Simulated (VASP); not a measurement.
# LuSF (R-3m) in VASP: single point with r2SCAN

Aim: the single point of LuSF with r2SCAN.

All numbers are computed with VASP 6.6.1; they aren't measurements. Logs are shortened: lines on timing, memory, paths and dates and some standing lists are left out, and cuts for length are marked.

## Step 1: The cell of the first run

It takes space group R-3m (No. 166, trigonal). The conventional cell has a = 3.926 Å, b = 3.926 Å, c = 24.566 Å, α = 90.00°, β = 90.00°, γ = 120.00°. Lu (site symmetry -3m) has 6 S at 2.67 Å within 3.5 Å. Lu (site symmetry -3m) has 6 F at 2.27 Å and 2 S at 2.68 Å within 3.0 Å. S (site symmetry 3m) has 4 Lu at 2.67 to 2.68 Å and 6 F at 3.49 to 3.53 Å and 3 S at 3.63 Å within 3.7 Å. F (site symmetry 3m) has 3 Lu at 2.27 Å and 3 F at 2.27 Å within 3.0 Å.

## Step 2: Single point, r2SCAN

File POSCAR:

```
LuSF
1.0
    1.9628763830      1.1332672081      8.1887762570
   -1.9628763830      1.1332672081      8.1887762570
    0.0000000000     -2.2665344162      8.1887762570
Lu S F
2 2 2
Direct
    0.0000000000      0.0000000000      0.0000000000
    0.5000000000      0.5000000000      0.5000000000
    0.6089420300      0.6089420300      0.6089420300
    0.3910579700      0.3910579700      0.3910579700
    0.8323716000      0.8323716000      0.8323716000
    0.1676284000      0.1676284000      0.1676284000
```

File INCAR.step1:

```
PREC = Accurate ; ENCUT = 520
ISMEAR = -1 ; SIGMA = 0.03
LREAL = False ; LASPH = True
NELM = 100 ; NBANDS = 47
GGA = PE ; ALGO = Normal
EDIFF = 1E-4 ; LWAVE = True
LCHARG = False
```

File INCAR.step2:

```
PREC = Accurate ; ENCUT = 520
EDIFF = 1E-6 ; ISMEAR = -1
SIGMA = 0.03 ; LREAL = False
LASPH = True ; NELM = 100
ALGO = Normal ; ISIF = 2
LWAVE = False ; LCHARG = True
METAGGA = R2SCAN ; LMIXTAU = True
LELF = True ; LVHAR = True
NBANDS = 47 ; ISTART = 1
```

File KPOINTS:

```
Automatic mesh
0
Gamma
  7 7 7
```

Potentials or basis: VASP PAW PBE potentials, release 64 (Lu, S, F).

On the command line:

```bash
> cat potpaw_PBE.64/Lu/POTCAR potpaw_PBE.64/S/POTCAR potpaw_PBE.64/F/POTCAR > POTCAR
> cp INCAR.step1 INCAR
> mpirun -np 1 vasp_std > vasp.out
> cp INCAR.step2 INCAR
> mpirun -np 1 vasp_std > vasp.out
```

OUTCAR:

```text
PREC = Accurate
   ENCUT = 520
   EDIFF = 1E-6
   ISMEAR = -1
   LREAL = False
   LASPH = True
   NELM = 100
   ISIF = 2
   METAGGA = R2SCAN
   ISTART = 1

 ion  position               nearest neighbor table
   1  0.000  0.000  0.000-   3 2.67   4 2.67   3 2.67   3 2.67   4 2.67   4 2.67
   2  0.500  0.500  0.500-   6 2.27   5 2.27   6 2.27   6 2.27   5 2.27   5 2.27   4 2.68   3 2.68

   3  0.609  0.609  0.609-   1 2.67   1 2.67   1 2.67   2 2.68
   4  0.391  0.391  0.391-   1 2.67   1 2.67   1 2.67   2 2.68
   5  0.832  0.832  0.832-   2 2.27   2 2.27   2 2.27
   6  0.168  0.168  0.168-   2 2.27   2 2.27   2 2.27

  LATTYP: Found a trigonal (rhomboedric) cell.
 ALAT       =     8.4966602172
 COS(alpha) =     0.8932619184

  Lattice vectors:

 A1 = (   1.9628763830,   1.1332672081,   8.1887762570)
 A2 = (  -1.9628763830,   1.1332672081,   8.1887762570)
 A3 = (   0.0000000000,  -2.2665344162,   8.1887762570)

Analysis of symmetry for initial positions (statically):
=====================================================================
 Subroutine PRICEL returns:
 Original cell was already a primitive cell.

 Routine SETGRP: Setting up the symmetry group for a
 trigonal (rhombohedral) supercell.

 Subroutine GETGRP returns: Found 12 space group operations
 (whereof 12 operations were pure point group operations)
 out of a pool of 12 trial point group operations.

The static configuration has the point symmetry D_3d.

Analysis of symmetry for dynamics (positions and initial velocities):
=====================================================================
 Subroutine PRICEL returns:
 Original cell was already a primitive cell.

 Routine SETGRP: Setting up the symmetry group for a
 trigonal (rhombohedral) supercell.

 Subroutine GETGRP returns: Found 12 space group operations
 (whereof 12 operations were pure point group operations)
 out of a pool of 12 trial point group operations.

The dynamic configuration has the point symmetry D_3d.

 Subroutine INISYM returns: Found 12 space group operations
 (whereof 12 operations are pure point group operations),
 and found     1 'primitive' translations

----------------------------------------------------------------------------------------

                                     Primitive cell

  volume of cell :     109.2938

  direct lattice vectors                    reciprocal lattice vectors
     1.962876383  1.133267208  8.188776257     0.254728216  0.147067404  0.040706123
    -1.962876383  1.133267208  8.188776257    -0.254728216  0.147067404  0.040706123
     0.000000000 -2.266534416  8.188776257     0.000000000 -0.294134809  0.040706123

  length of vectors
     8.496660217  8.496660217  8.496660217     0.296938165  0.296938165  0.296938165

  position of ions in fractional coordinates (direct lattice)
     0.000000000  0.000000000  0.000000000
     0.500000000  0.500000000  0.500000000
     0.608942030  0.608942030  0.608942030
     0.391057970  0.391057970  0.391057970
     0.832371600  0.832371600  0.832371600
     0.167628400  0.167628400  0.167628400

  ion indices of the primitive-cell ions
   primitive index   ion index
                 1           1
                 2           2
                 3           3
                 4           4
                 5           5
                 6           6

----------------------------------------------------------------------------------------

 KPOINTS: Automatic mesh

Automatic generation of k-mesh.
 Grid dimensions read from file:
 generate k-points for:    7    7    7

 Generating k-lattice:

  Cartesian coordinates                     Fractional coordinates (reciprocal lattice)
     0.036389745  0.021009629  0.005815160     0.142857143  0.000000000 -0.000000000
    -0.036389745  0.021009629  0.005815160     0.000000000  0.142857143 -0.000000000
     0.000000000 -0.042019258  0.005815160    -0.000000000 -0.000000000  0.142857143

  Length of vectors
     0.042419738  0.042419738  0.042419738

  Shift w.r.t. Gamma in fractional coordinates (k-lattice)
     0.000000000  0.000000000  0.000000000

 Subroutine IBZKPT returns following result:
 ===========================================

 Found     44 irreducible k-points:

 Following reciprocal coordinates:
            Coordinates               Weight
  0.000000  0.000000  0.000000      1.000000
  0.142857 -0.000000  0.000000      6.000000
  0.285714  0.000000  0.000000      6.000000
  0.428571 -0.000000 -0.000000      6.000000
  0.142857  0.142857  0.000000      6.000000
  0.285714  0.142857  0.000000     12.000000
[... 16 lines left out ...]
  0.285714  0.285714  0.142857      6.000000
  0.428571  0.285714  0.142857     12.000000
 [... further k-points ...]
   k-points           NKPTS =     44   k-points in BZ     NKDIM =     44   number of bands    NBANDS=     47
   number of dos      NEDOS =    301   number of ions     NIONS =      6
   total plane-waves  NPLWV = 262144
   dimension x,y,z NGX =    64 NGY =   64 NGZ =   64
   dimension x,y,z NGXF=   128 NGYF=  128 NGZF=  128
   ions per type =               2   2   2
   NGX,Y,Z   is equivalent  to a cutoff of  12.52, 12.52, 12.52 a.u.
   NGXF,Y,Z  is equivalent  to a cutoff of  25.04, 25.04, 25.04 a.u.
 SYSTEM =  unknown system
   PREC   = accura    normal or accurate (medium, high low for compatibility)
   ISTART =      1    job   : 0-new  1-cont  2-samecut
   ICHARG =      0    charge: 1-file 2-atom 10-const
   ISPIN  =      1    spin polarized calculation?
   LNONCOLLINEAR =      F non collinear calculations
   LSORBIT =      F    spin-orbit coupling
   LASPH  =      T    aspherical Exc in radial PAW
   ENCUT  =  520.0 eV  38.22 Ry    6.18 a.u.  15.80 15.80 15.80*2*pi/ulx,y,z
   NELM   =    100;   NELMIN=  2; NELMDL=  0     # of ELM steps
   EDIFF  = 0.1E-05   stopping-criterion for ELM
   LREAL  =      F    real-space projection
   EDIFFG = 0.1E-04   stopping-criterion for IOM
   NSW    =      0    number of steps for IOM
   IBRION =     -1    ionic relax: 0-MD 1-quasi-New 2-CG
   NFREE  =      0    steps in history (QN), initial steepest desc. (CG)
   ISIF   =      2    stress and relaxation
   ISYM   =      2    0-nonsym 1-usesym 2-fastsym
   POTIM  = 0.5000    time-step for ionic-motion
   TEBEG  =    0.0;   TEEND  =   0.0 temperature during run
   PSTRESS=    0.0 pullay stress
   NELECT =      76.0000    total number of electrons
   NUPDOWN=      -1.0000    fix difference up-down
   EMIN   =  10.00;   EMAX   =-10.00  energy-range for DOS
   EFERMI =   0.00;   METHOD = LEGACY
   ISMEAR =    -1;   SIGMA  =   0.03  broadening in eV -4-tet -1-fermi 0-gaus
   EFERMI_NEDOS =   21; number of points for ismear=-14 and -15
   IALGO  =     38    algorithm
   IMIX   =      4    mixing-type and parameters
     AMIX     =   0.40;   BMIX     =  1.00
     AMIX_MAG =   1.60;   BMIX_MAG =  1.00
  volume/ion in A,a.u.               =      18.22       122.93
  Fermi-wavevector in a.u.,A,eV,Ry     =   1.450377  2.740815 28.621120  2.103593
  Thomas-Fermi vector in A             =   2.567996
   LORBIT       =      0    0 simple, 1 ext, 2 COOP (PROOUT), +10 PAW based schemes
   METAGGA = R2SCAN    functional components
   LHFCALC =     F    Hartree Fock is set to
   AEXX    =    0.0000 exact exchange contribution
   IVDW    =     0    specifies the selected vdW correction
   LEPSILON=     F    determine dielectric tensor
   LRPA    =     F    only Hartree local field effects (RPA)
 non-spin polarized calculation
  energy-cutoff  :      520.00
  volume of cell :      109.29
 maximum number of plane-waves:      2973
   NGX = 31   NGY = 31   NGZ = 31

 number of electron      76.0000005 magnetization

 Free energy of the ion-electron system (eV)
  ---------------------------------------------------
  ext. energy  EPLUGINS =         0.00000000
  ---------------------------------------------------
  free energy    TOTEN  =      -117.63325200 eV

  energy without entropy =     -117.63325200  energy(sigma->0) =     -117.63325200

 E-fermi :   2.5876     XC(G=0): -10.9227

 val. band max:        1.8436659305   @ k =   0.0000   0.0000   0.0000
 cond. band min:       4.7609342682   @ k =   0.4286   0.4286  -0.0000
 fundamental gap:      2.9172683377
 Fermi energy:         2.5875956019

 k-point     1 :       0.0000    0.0000    0.0000
  band No.  band energies     occupation
      1     -54.7007      2.00000
      2     -54.6717      2.00000
      3     -24.8094      2.00000
      4     -24.7546      2.00000
      5     -24.6728      2.00000
      6     -24.6728      2.00000
[... 39 lines left out ...]
     46       9.9635      0.00000
     47      10.0044      0.00000

 k-point     2 :       0.1429   -0.0000    0.0000
  band No.  band energies     occupation
      1     -54.7000      2.00000
      2     -54.6705      2.00000
      3     -24.9878      2.00000
      4     -24.8038      2.00000
      5     -24.7510      2.00000
      6     -24.7008      2.00000
[... 39 lines left out ...]
     46       9.7479      0.00000
     47       9.8364      0.00000

 k-point     3 :       0.2857    0.0000    0.0000
  band No.  band energies     occupation
      1     -54.6984      2.00000
      2     -54.6679      2.00000
      3     -25.4259      2.00000
      4     -24.7915      2.00000
      5     -24.7638      2.00000
      6     -24.7416      2.00000
[... 39 lines left out ...]
     46       9.4060      0.00000
     47       9.6661      0.00000

 k-point     4 :       0.4286   -0.0000   -0.0000
  band No.  band energies     occupation
      1     -54.6972      2.00000
      2     -54.6658      2.00000
      3     -25.6686      2.00000
      4     -24.8126      2.00000
      5     -24.7817      2.00000
      6     -24.7348      2.00000
[... 939 lines left out ...]
     46       9.7140      0.00000
     47       9.7607      0.00000

 k-point    23 :       0.2857    0.2857    0.1429
  band No.  band energies     occupation
      1     -54.7000      2.00000
      2     -54.6705      2.00000
      3     -24.9878      2.00000
      4     -24.8004      2.00000
      5     -24.7547      2.00000
      6     -24.7005      2.00000
[... 39 lines left out ...]
     46       9.5658      0.00000
     47       9.6489      0.00000

 k-point    24 :       0.4286    0.2857    0.1429
  band No.  band energies     occupation
      1     -54.6989      2.00000
      2     -54.6686      2.00000
      3     -25.2975      2.00000
      4     -24.7931      2.00000
      5     -24.7488      2.00000
      6     -24.7400      2.00000
[... 39 lines left out ...]
     46       9.4894      0.00000
     47      10.0992      0.00000

 [... further k-points ...]

------------------------ aborting loop because EDIFF is reached ----------------------------------------

  FORCE on cell =-STRESS in cart. coord.  units (eV):
  Direction    XX          YY          ZZ          XY          YZ          ZX
  --------------------------------------------------------------------------------------
  -------------------------------------------------------------------------------------
  Total        2.2285054      2.2285054      0.8657653      0.0000000      0.0000000     -0.0000000
  in kB       32.6684657     32.6684657     12.6915658      0.0000000      0.0000000     -0.0000000
  external PRESSURE =      26.0094991 kB  Pullay stress =       0.0000000 kB

 VOLUME and BASIS-vectors are now :
 -----------------------------------------------------------------------------
  energy-cutoff  :      520.00
  volume of cell :      109.29
      direct lattice vectors                 reciprocal lattice vectors
     1.962876383  1.133267208  8.188776257     0.254728216  0.147067404  0.040706123
    -1.962876383  1.133267208  8.188776257    -0.254728216  0.147067404  0.040706123
     0.000000000 -2.266534416  8.188776257     0.000000000 -0.294134809  0.040706123

 POSITION                                       TOTAL-FORCE (eV/Angst)
 -----------------------------------------------------------------------------------
      0.00000      0.00000      0.00000         0.000000      0.000000      0.000000
      0.00000      0.00000     12.28316        -0.000000      0.000000      0.000000
      0.00000      0.00000     14.95947         0.000000     -0.000000     -0.048035
      0.00000      0.00000      9.60686         0.000000      0.000000      0.048035
      0.00000      0.00000     20.44831         0.000000     -0.000000     -0.039068
      0.00000      0.00000      4.11801         0.000000      0.000000      0.039068
 -----------------------------------------------------------------------------------
    total drift:                                0.000000      0.000000      0.000000

  FREE ENERGIE OF THE ION-ELECTRON SYSTEM (eV)
  ---------------------------------------------------
  free  energy   TOTEN  =      -117.6332520030 eV

  energy  without entropy=     -117.6332520030  energy(sigma->0) =     -117.63325200
```

Run time: 57 min. Hardware: 1 thread of Intel Xeon Platinum 8488C (Sapphire Rapids), shared host; peak memory 0.77 GiB.

What came out:

```
Free energy            : -117.6333 eV
Pressure               : 2.6 GPa
Largest force          : 0.048 eV/Å
Band gap on the k mesh : 2.92 eV (least direct gap 3.79 eV)
```

Forces in eV/Å, atoms in the order of the input:
```
Lu   0.000  0.000  0.000
Lu   0.000  0.000  0.000
S    0.000  0.000 -0.048
S    0.000  0.000  0.048
F    0.000  0.000 -0.039
F    0.000  0.000  0.039
```

Stress tensor (GPa, compression positive):
```
3.27 0.00 0.00
0.00 3.27 0.00
0.00 0.00 1.27
```

Levels at points of the mesh, in eV from the valence-band top:
| k point | band 35 | band 36 | band 37 | band 38 | band 39 | band 40 | band 41 | band 42 |
| --- | --- | --- | --- | --- | --- | --- | --- | --- |
| (0.00, 0.00, 0.00) | -1.93 | -0.51 | 0.00 | 0.00 | 4.06 | 4.17 | 4.17 | 5.17 |

Caveat: the PAW data sets were made with another functional, which shifts forces and pressure a little; spin-orbit coupling is left out, which moves the levels of the heavy elements.
